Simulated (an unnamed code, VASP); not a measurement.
**ZnS: VASP beside the unnamed code**

Aim: how closely do two programs agree when they are given the same cell, functional and k mesh? The cell is taken from a series of runs on this material, whose earlier steps may have relaxed, scaled, displaced or heated it; both programs get it as it stands.

Main program and level: unnamed code; plane waves, with VASP 6.6.1 beside it; PBE.

### 1. Set-up

The structure is tetragonal, space group I-4m2 (No. 119). The conventional cell has a = 3.822 Å, b = 3.822 Å, c = 5.553 Å, α = 90.00°, β = 90.00°, γ = 90.00°. S has 4 Zn at 2.36 Å nearest. Nearest to Zn lie 4 S at 2.36 Å. Farther neighbours and most contacts between anions are not listed.

Structure file:

```xyz
2
Lattice="0.0000 2.7023 2.7763 2.7023 0.0000 2.7763 2.7023 2.7023 0.0000" Properties=species:S:1:pos:R:3 pbc="T T T"
S     0.0000    0.0000    0.0000
Zn    4.0535    4.0535    4.1644
```

### 2. VASP: zone-centre phonons, PBE

Second derivatives magnify differences that forces hide, and they need a tight electronic threshold.

Lines of VASP's logs that name or quote its potential files are left out.

The input, INCAR:

```
SYSTEM = ZnS
PREC = Accurate
ENCUT = 500
EDIFF = 1E-08
NELM = 120
ISMEAR = 0
SIGMA = 0.01
LREAL = .FALSE.
ALGO = Normal
GGA = PE
NBANDS = 15
LORBIT = 11
LWAVE = .FALSE.
LCHARG = .FALSE.
ISIF = 2
IBRION = 8
LEPSILON = .TRUE.
LASPH = .TRUE.
GGA_COMPAT = .FALSE.
EFERMI = MIDGAP
KPAR = 2
```

The input, POSCAR:

```
ZnS
1.0
    0.0000000000      2.7023007965      2.7762674725
    2.7023007965      0.0000000000      2.7762674725
    2.7023007965      2.7023007965      0.0000000000
S Zn
1 1
Direct
    0.0000000000      0.0000000000      0.0000000000
    0.7500000000      0.7500000000      0.7500000000
```

The input, KPOINTS:

```
Automatic mesh
0
Gamma
12 12 12
0 0 0
```

The projector-augmented-wave data sets are S and Zn (PBE family, release 64).

The run is started by

```sh
> mpirun -np 2 vasp_std
```

Numbers of over 12 decimals in the logs are rounded to 6 here.

Output:

```text
[banner, memory and clock lines left out]
running    2 mpi-ranks, on    1 nodes
 distrk:  each k-point on    1 cores,    2 groups
 distr:  one band on    1 cores,    1 groups

 POSCAR found type information on POSCAR S Zn
 POSCAR found :  2 types and       2 ions
 LDA part: xc-table for (Slater+PW92), standard interpolation
 POSCAR, INCAR and KPOINTS ok, starting setup
 FFT: planning ... GRIDC
 FFT: planning ... GRID_SOFT
 FFT: planning ... GRID
 WAVECAR not read
 entering main loop
       N       E                     dE             d eps       ncg     rms          rms(c)
DAV:   1     0.815801679743E+02    0.81580E+02   -0.84262E+03  4890   0.137E+03
DAV:   2    -0.181951997655E+01   -0.83400E+02   -0.78417E+02  5387   0.260E+02
DAV:   3    -0.722145346463E+01   -0.54019E+01   -0.53726E+01  6262   0.634E+01
DAV:   4    -0.727677028489E+01   -0.55317E-01   -0.55301E-01  5807   0.674E+00
DAV:   5    -0.727741671607E+01   -0.64643E-03   -0.64641E-03  6346   0.700E-01    0.652E+00
DAV:   6    -0.686848397296E+01    0.40893E+00   -0.78871E-01  7421   0.315E+01    0.511E+00
DAV:   7    -0.684997249408E+01    0.18511E-01   -0.25899E-01  5646   0.470E+00    0.264E+00
DAV:   8    -0.684932005405E+01    0.65244E-03   -0.51599E-03  5985   0.769E-01    0.707E-01
DAV:   9    -0.684961156790E+01   -0.29151E-03   -0.11865E-03  5835   0.289E-01    0.998E-02
DAV:  10    -0.684978010736E+01   -0.16854E-03   -0.18672E-04  5640   0.148E-01    0.512E-02
DAV:  11    -0.684977864581E+01    0.14616E-05   -0.34038E-05  6276   0.971E-02    0.575E-03
DAV:  12    -0.684977962587E+01   -0.98006E-06   -0.35479E-06  6303   0.225E-02    0.388E-03
DAV:  13    -0.684977967811E+01   -0.52244E-07   -0.65894E-07  5569   0.988E-03    0.195E-03
DAV:  14    -0.684977965368E+01    0.24437E-07   -0.82883E-08  6458   0.236E-03    0.960E-04
DAV:  15    -0.684977967127E+01   -0.17596E-07   -0.31436E-09  3922   0.858E-04    0.238E-04
DAV:  16    -0.684977967954E+01   -0.82716E-08   -0.17985E-09  3047   0.820E-04
   1 F= -.68497797E+01 E0= -.68497797E+01  d E =0.000000E+00
 Linear response reoptimize wavefunctions to high precision
DAV:   1    -0.684977967961E+01   -0.69122E-10   -0.91879E-10  4041   0.267E-04
 Linear response G [H, r] |phi>, progress :
  Direction:   1
       N       E                     dE             d eps       ncg     rms
RMM:   1    -0.488182857414E+02   -0.48818E+02    0.12757E+02  8270   0.693E+01
RMM:   2    -0.491715178934E+02   -0.35323E+00   -0.91960E+00  8553   0.242E+01
RMM:   3    -0.493581421270E+02   -0.18662E+00   -0.54042E-01  9281   0.556E+00
RMM:   4    -0.493658043242E+02   -0.76622E-02   -0.19885E-02  9395   0.110E+00
RMM:   5    -0.493659498008E+02   -0.14548E-03   -0.76244E-04  9626   0.254E-01
RMM:   6    -0.493660654244E+02   -0.11562E-03   -0.33030E-04  9652   0.667E-02
RMM:   7    -0.493660431211E+02    0.22303E-04    0.16135E-05  9756   0.190E-02
RMM:   8    -0.493660487694E+02   -0.56483E-05   -0.25311E-05  9820   0.596E-03
RMM:   9    -0.493660463582E+02    0.24112E-05   -0.35800E-06  9071   0.192E-03
RMM:  10    -0.493660468656E+02   -0.50741E-06    0.87475E-07  7230   0.746E-04
RMM:  11    -0.493660465781E+02    0.28752E-06   -0.36718E-06  6310   0.318E-04
RMM:  12    -0.493660465272E+02    0.50948E-07   -0.55451E-08  5567   0.186E-04
RMM:  13    -0.493660464690E+02    0.58217E-07   -0.27551E-06  5097   0.133E-04
RMM:  14    -0.493660464944E+02   -0.25490E-07   -0.12447E-07  4700   0.117E-04
RMM:  15    -0.493660464356E+02    0.58804E-07   -0.20363E-06  4388   0.111E-04
RMM:  16    -0.493660464869E+02   -0.51265E-07   -0.14858E-06  4152   0.108E-04
RMM:  17    -0.493660464723E+02    0.14568E-07   -0.14339E-06  3977   0.108E-04
 Linear response G [H, r] |phi>, progress :
  Direction:   2
       N       E                     dE             d eps       ncg     rms
RMM:   1    -0.454313252899E+02   -0.45431E+02    0.15257E+02  8161   0.699E+01
RMM:   2    -0.471415242647E+02   -0.17102E+01   -0.84289E+00  8521   0.234E+01
RMM:   3    -0.473179522339E+02   -0.17643E+00   -0.51285E-01  9181   0.533E+00
RMM:   4    -0.473234275290E+02   -0.54753E-02   -0.13560E-02  9408   0.110E+00
RMM:   5    -0.473242289536E+02   -0.80142E-03   -0.18103E-03  9572   0.272E-01
RMM:   6    -0.473243192950E+02   -0.90341E-04   -0.35732E-04  9605   0.726E-02
RMM:   7    -0.473242960514E+02    0.23244E-04    0.63500E-06  9735   0.205E-02
RMM:   8    -0.473243022672E+02   -0.62158E-05   -0.35011E-05  9754   0.635E-03
RMM:   9    -0.473242985982E+02    0.36690E-05    0.37215E-06  9006   0.202E-03
RMM:  10    -0.473242992453E+02   -0.64703E-06   -0.43485E-06  7126   0.745E-04
RMM:  11    -0.473242989429E+02    0.30238E-06    0.84658E-06  6238   0.301E-04
RMM:  12    -0.473242990204E+02   -0.77555E-07   -0.94786E-06  5552   0.167E-04
RMM:  13    -0.473242989749E+02    0.45501E-07    0.12902E-05  5118   0.116E-04
RMM:  14    -0.473242989642E+02    0.10720E-07   -0.12720E-05  4757   0.101E-04
[...]
RMM:   4    -0.578381495221E+00   -0.16494E-01   -0.19358E-02 25725   0.748E-01    0.223E-01
RMM:   5    -0.594459427497E+00   -0.16078E-01   -0.13199E-03 24813   0.226E-01    0.538E-02
RMM:   6    -0.594829093971E+00   -0.36967E-03   -0.18589E-04 26257   0.720E-02    0.260E-02
RMM:   7    -0.596131167635E+00   -0.13021E-02   -0.44457E-05 25173   0.317E-02    0.314E-03
[...]
RMM:   8    -0.607935114544E+00   -0.64596E-04   -0.12585E-06 15521   0.699E-03    0.194E-03
RMM:   9    -0.607913792177E+00    0.21322E-04   -0.30592E-07 15374   0.255E-03    0.607E-04
RMM:  10    -0.607921744434E+00   -0.79523E-05   -0.37772E-08 15871   0.560E-04    0.246E-04
RMM:  11    -0.607919582285E+00    0.21621E-05    0.14512E-08 14381   0.366E-04    0.304E-05
RMM:  12    -0.607919091896E+00    0.49039E-06    0.85799E-08 11240   0.762E-05    0.123E-05
RMM:  13    -0.607919185043E+00   -0.93147E-07    0.73528E-09  7400   0.404E-05    0.155E-06
 change of polarisation eV/A/(eV/A) component  3 :     0.338     0.024     1.122
 dielectric tensor                  component  3 :     1.508     0.108     6.008
 Linear response DOF=           4
 Linear response progress:
  Degree of freedom:   1/  4
       N       E                     dE             d eps       ncg     rms          rms(c)
RMM:   1    -0.107162047532E+00   -0.10716E+00    0.47377E-02 35922   0.218E+00
RMM:   2    -0.104751288879E+00    0.24108E-02   -0.46333E-03 22934   0.624E-01    0.157E-01
RMM:   3    -0.105202909185E+00   -0.45162E-03   -0.27961E-04 24752   0.133E-01    0.782E-02
RMM:   4    -0.105697933358E+00   -0.49502E-03   -0.50245E-05 25165   0.491E-02    0.157E-02
RMM:   5    -0.105745539518E+00   -0.47606E-04   -0.32409E-06 26161   0.133E-02    0.945E-03
RMM:   6    -0.105732627136E+00    0.12912E-04   -0.34575E-07 25487   0.382E-03    0.485E-03
RMM:   7    -0.105736466064E+00   -0.38389E-05   -0.13402E-07 24559   0.147E-03    0.382E-04
RMM:   8    -0.105735963196E+00    0.50287E-06   -0.22195E-09 26514   0.368E-04    0.679E-05
RMM:   9    -0.105735339034E+00    0.62416E-06    0.14875E-09 25209   0.147E-04    0.542E-05
RMM:  10    -0.105735638717E+00   -0.29968E-06   -0.29737E-09 26689   0.473E-05    0.127E-05
RMM:  11    -0.105735717499E+00   -0.78782E-07   -0.17263E-09 26619   0.197E-05    0.857E-06
RMM:  12    -0.105735709610E+00    0.78896E-08    0.94313E-10 24359   0.560E-06    0.748E-07
 first order change of Fermi-energy   0.58207E-04
 force on displaced ion       1 direction 1 :  -5.233  -0.000  -0.000
 Born effective charge ion    1 direction 1 :  -2.020   0.000   0.000
 Linear response progress:
  Degree of freedom:   2/  4
       N       E                     dE             d eps       ncg     rms          rms(c)
RMM:   1    -0.107025208573E+00   -0.10703E+00    0.53397E-02 20874   0.219E+00
RMM:   2    -0.104945227839E+00    0.20800E-02   -0.45857E-03 13612   0.615E-01    0.161E-01
RMM:   3    -0.105412195028E+00   -0.46697E-03   -0.28066E-04 14471   0.132E-01    0.802E-02
RMM:   4    -0.105918574556E+00   -0.50638E-03   -0.53924E-05 14780   0.505E-02    0.161E-02
RMM:   5    -0.105962314686E+00   -0.43740E-04   -0.36106E-06 15135   0.141E-02    0.949E-03
RMM:   6    -0.105949415835E+00    0.12899E-04   -0.32530E-07 14974   0.385E-03    0.518E-03
RMM:   7    -0.105953731895E+00   -0.43161E-05   -0.11273E-07 14210   0.159E-03    0.318E-04
RMM:   8    -0.105953002130E+00    0.72977E-06    0.58629E-09 15498   0.371E-04    0.764E-05
RMM:   9    -0.105952313972E+00    0.68816E-06    0.12647E-09 14616   0.158E-04    0.662E-05
RMM:  10    -0.105952639296E+00   -0.32532E-06   -0.64817E-10 15487   0.522E-05    0.132E-05
RMM:  11    -0.105952715891E+00   -0.76595E-07    0.65360E-10 15529   0.212E-05    0.963E-06
RMM:  12    -0.105952706282E+00    0.96084E-08    0.38504E-09 14408   0.574E-06    0.670E-07
 first order change of Fermi-energy   0.41721E+00
 force on displaced ion       1 direction 3 :  -0.000  -0.000  -5.343
 Born effective charge ion    1 direction 3 :   0.000   0.000  -2.092
 Linear response progress:
  Degree of freedom:   3/  4
       N       E                     dE             d eps       ncg     rms          rms(c)
RMM:   1    -0.211450417328E+00   -0.21145E+00   -0.10883E-02 20134   0.204E+00
RMM:   2    -0.209746682701E+00    0.17037E-02   -0.26498E-03 22849   0.405E-01    0.107E-01
RMM:   3    -0.209450536267E+00    0.29615E-03   -0.51850E-05 27018   0.600E-02    0.636E-02
RMM:   4    -0.209027660894E+00    0.42288E-03   -0.13780E-05 26353   0.291E-02    0.277E-03
RMM:   5    -0.209014604663E+00    0.13056E-04   -0.31235E-07 28028   0.397E-03    0.164E-03
RMM:   6    -0.209014363532E+00    0.24113E-06   -0.18379E-07 26697   0.249E-03    0.347E-04
RMM:   7    -0.209014294399E+00    0.69133E-07   -0.50202E-09 28374   0.370E-04    0.111E-04
RMM:   8    -0.209013893598E+00    0.40080E-06   -0.63988E-09 27136   0.251E-04    0.381E-05
RMM:   9    -0.209013817915E+00    0.75683E-07    0.12445E-09 28636   0.678E-05    0.678E-06
RMM:  10    -0.209013867867E+00   -0.49952E-07    0.16821E-10 28573   0.168E-05    0.395E-06
RMM:  11    -0.209013884451E+00   -0.16585E-07    0.11738E-10 27223   0.902E-06    0.720E-07
RMM:  12    -0.209013883473E+00    0.97821E-09   -0.11389E-11 19372   0.308E-06    0.295E-07
 first order change of Fermi-energy  -0.14343E-04
 force on displaced ion       2 direction 1 :  -5.172  -0.000   0.000
 Born effective charge ion    2 direction 1 :   2.019   0.000   0.000
 Linear response progress:
  Degree of freedom:   4/  4
       N       E                     dE             d eps       ncg     rms          rms(c)
RMM:   1    -0.211490596985E+00   -0.21149E+00   -0.10258E-02 11878   0.203E+00
RMM:   2    -0.209898368224E+00    0.15922E-02   -0.26468E-03 13433   0.402E-01    0.111E-01
RMM:   3    -0.209602855984E+00    0.29551E-03   -0.50910E-05 15821   0.600E-02    0.653E-02
RMM:   4    -0.209188248956E+00    0.41461E-03   -0.13239E-05 15467   0.286E-02    0.316E-03
RMM:   5    -0.209172075386E+00    0.16174E-04   -0.30432E-07 16413   0.414E-03    0.164E-03
RMM:   6    -0.209172177538E+00   -0.10215E-06   -0.13414E-07 15761   0.227E-03    0.375E-04
RMM:   7    -0.209172034819E+00    0.14272E-06   -0.10626E-08 16586   0.490E-04    0.130E-04
RMM:   8    -0.209171812301E+00    0.22252E-06   -0.47753E-09 16074   0.271E-04    0.492E-05
RMM:   9    -0.209171669351E+00    0.14295E-06    0.70433E-10 16526   0.784E-05    0.630E-06
RMM:  10    -0.209171707832E+00   -0.38481E-07    0.11656E-10 16818   0.173E-05    0.370E-06
RMM:  11    -0.209171725589E+00   -0.17757E-07    0.64734E-11 16067   0.103E-05    0.722E-07
RMM:  12    -0.209171726656E+00   -0.10674E-08    0.22866E-11 11232   0.324E-06    0.351E-07
 first order change of Fermi-energy  -0.41649E+00
 force on displaced ion       2 direction 3 :  -0.000  -0.000  -5.338
 Born effective charge ion    2 direction 3 :   0.000   0.000   2.091
 Born effective charges drift removed
 Linear response finished
```

Parts of OUTCAR (step 2):

```text
ion  position               nearest neighbor table
   1  0.000  0.000  0.000-   2 2.36   2 2.36   2 2.36   2 2.36
   2  0.750  0.750  0.750-   1 2.36   1 2.36   1 2.36   1 2.36

  LATTYP: Found a body centered tetragonal cell.
 ALAT       =     3.8216304360
 C/A-ratio  =     1.4529230489

 Subroutine GETGRP returns: Found  8 space group operations
 (whereof  8 operations were pure point group operations)

The static configuration has the point symmetry D_2d.

 Found    163 irreducible k-points:

   k-points           NKPTS =    163   k-points in BZ     NKDIM =    163   number of bands    NBANDS=     15

   dimension x,y,z NGX =    28 NGY =   28 NGZ =   28
   dimension x,y,z NGXF=    56 NGYF=   56 NGZF=   56

   ENCUT  =  500.0 eV  36.75 Ry    6.06 a.u.   7.06  7.06  6.97*2*pi/ulx,y,z

   NELECT =      18.0000    total number of electrons

 k-points in reciprocal lattice and weights: Automatic mesh
   0.00000000  0.00000000  0.00000000       0.001
   0.08333333 -0.00000000  0.00000000       0.005
   0.16666667 -0.00000000  0.00000000       0.005
   0.25000000 -0.00000000  0.00000000       0.005
   0.33333333 -0.00000000  0.00000000       0.005
   0.41666667  0.00000000  0.00000000       0.005
   0.50000000 -0.00000000  0.00000000       0.002
   0.08333333  0.08333333  0.00000000       0.001
   0.16666667  0.08333333  0.00000000       0.005
[...]
-0.33333333  0.16666667  0.50000000       0.002
  -0.25000000  0.25000000  0.50000000       0.001

 average (electrostatic) potential at core
       1 -88.7681       2 -36.4456

  Total        0.0333131      0.0333131     -0.2607991      0.0000000      0.0000000      0.0000000
  in kB        1.3163355      1.3163355    -10.3052368      0.0000000      0.0000000      0.0000000
  external PRESSURE =      -2.5575219 kB  Pullay stress =       0.0000000 kB

  energy-cutoff  :      500.00
  volume of cell :       40.55
      direct lattice vectors                 reciprocal lattice vectors
     0.000000000  2.702300796  2.776267472    -0.185027515  0.185027515  0.180097921
     2.702300796  0.000000000  2.776267472     0.185027515 -0.185027515  0.180097921
     2.702300796  2.702300796  0.000000000     0.185027515  0.185027515 -0.180097921

 POSITION                                       TOTAL-FORCE (eV/Angst)
 -----------------------------------------------------------------------------------
      0.00000      0.00000      0.00000         0.000000      0.000000     -0.000000
      4.05345      4.05345      4.16440        -0.000000     -0.000000      0.000000
 -----------------------------------------------------------------------------------
    total drift:                               -0.000000     -0.000000      0.000001

 MACROSCOPIC STATIC DIELECTRIC TENSOR (including local field effects in DFT)
 ------------------------------------------------------
           5.904944     0.000000     0.000000
          -0.000000     5.904944     0.000000
           0.000000     0.000000     6.007814
 ------------------------------------------------------

 PIEZOELECTRIC TENSOR (including local field effects)  for field in x, y, z        (C/m^2)
          XX          YY          ZZ          XY          YZ          ZX
  --------------------------------------------------------------------------------
  x     0.00000     0.00000     0.00000     0.00000    -0.69482     0.00000
  y     0.00000     0.00000     0.00000     0.00000     0.00000    -0.69482
  z     0.00000     0.00000     0.00000    -0.67135     0.00000     0.00000

 BORN EFFECTIVE CHARGES (including local field effects) (in |e|, cummulative output)
 ---------------------------------------------------------------------------------
 ion    1
    1    -2.01946     0.00000     0.00000
    2     0.00000    -2.01946     0.00000
    3     0.00000     0.00000    -2.09147
 ion    2
    1     2.01946     0.00000     0.00000
    2     0.00000     2.01946     0.00000
    3     0.00000     0.00000     2.09147

 Eigenvectors and eigenvalues of the dynamical matrix
 ----------------------------------------------------

   1 f  =    7.789489 THz    48.942801 2PiTHz  259.829374 cm-1    32.214722 meV
             X         Y         Z           dx          dy          dz
      0.000000  0.000000  0.000000     0.000000    0.000000    0.819268
      4.053451  4.053451  4.164401    -0.000000   -0.000000   -0.573411

   2 f  =    7.695501 THz    48.352257 2PiTHz  256.694273 cm-1    31.826019 meV
             X         Y         Z           dx          dy          dz
      0.000000  0.000000  0.000000     0.816080    0.086987   -0.000000
      4.053451  4.053451  4.164401    -0.568137   -0.060558    0.000000

   3 f  =    7.695501 THz    48.352257 2PiTHz  256.694273 cm-1    31.826019 meV
             X         Y         Z           dx          dy          dz
      0.000000  0.000000  0.000000    -0.086987    0.816080   -0.000000
      4.053451  4.053451  4.164401     0.060558   -0.568137    0.000000

   4 f/i=    0.001909 THz     0.011996 2PiTHz    0.063687 cm-1     0.007896 meV
             X         Y         Z           dx          dy          dz
      0.000000  0.000000  0.000000     0.000000    0.000000   -0.573411
      4.053451  4.053451  4.164401    -0.000000    0.000000   -0.819268

   5 f/i=    0.021179 THz     0.133070 2PiTHz    0.706447 cm-1     0.087588 meV
             X         Y         Z           dx          dy          dz
      0.000000  0.000000  0.000000     0.068192   -0.567271   -0.000000
      4.053451  4.053451  4.164401     0.097951   -0.814837   -0.000000

   6 f/i=    0.021179 THz     0.133070 2PiTHz    0.706447 cm-1     0.087588 meV
             X         Y         Z           dx          dy          dz
      0.000000  0.000000  0.000000     0.567271    0.068192    0.000000
      4.053451  4.053451  4.164401     0.814837    0.097951    0.000000

 MACROSCOPIC STATIC DIELECTRIC TENSOR IONIC CONTRIBUTION
 ------------------------------------------------------
           3.498022    -0.000000     0.000000
          -0.000000     3.498022     0.000000
           0.000000     0.000000     3.655301
 ------------------------------------------------------

 ELASTIC MODULI CONTR FROM IONIC RELAXATION (kBar)
 Direction    XX          YY          ZZ          XY          YZ          ZX
 --------------------------------------------------------------------------------
 XX           0.0000      0.0000      0.0000      0.0000      0.0000      0.0000
 YY           0.0000      0.0000      0.0000      0.0000      0.0000      0.0000
 ZZ           0.0000      0.0000      0.0000      0.0000      0.0000      0.0000
 XY           0.0000      0.0000      0.0000   -165.1168      0.0000      0.0000
 YZ           0.0000      0.0000      0.0000      0.0000   -160.5136      0.0000
 ZX           0.0000      0.0000      0.0000      0.0000      0.0000   -146.4659
 --------------------------------------------------------------------------------

 PIEZOELECTRIC TENSOR IONIC CONTR  for field in x, y, z        (C/m^2)
          XX          YY          ZZ          XY          YZ          ZX
  --------------------------------------------------------------------------------
  x     0.00000     0.00000     0.00000     0.00000     0.70508    -0.00000
  y     0.00000     0.00000     0.00000     0.00000    -0.00000     0.67352
  z     0.00000     0.00000     0.00000     0.73102     0.00000     0.00000
```

The dielectric response converges more slowly with the mesh than energies do, so tensor and charges may still move on a finer one.

[end of part 1 of 2]

[Lines on the potential files, build, host, timing and source positions are cut from VASP's logs without a mark.]

[Logs are printed without paths, hosts, clocks, repeated set-up lines and the standing remarks that a program may print on its own settings, such as how far it seeks lower states.]

[Hosts, paths, dates, database ids (printed as entryN), source tags and the programs' standing remarks are cut or masked in the printed files.]

[VASP runs that did not converge can be left out without a line of their own.]
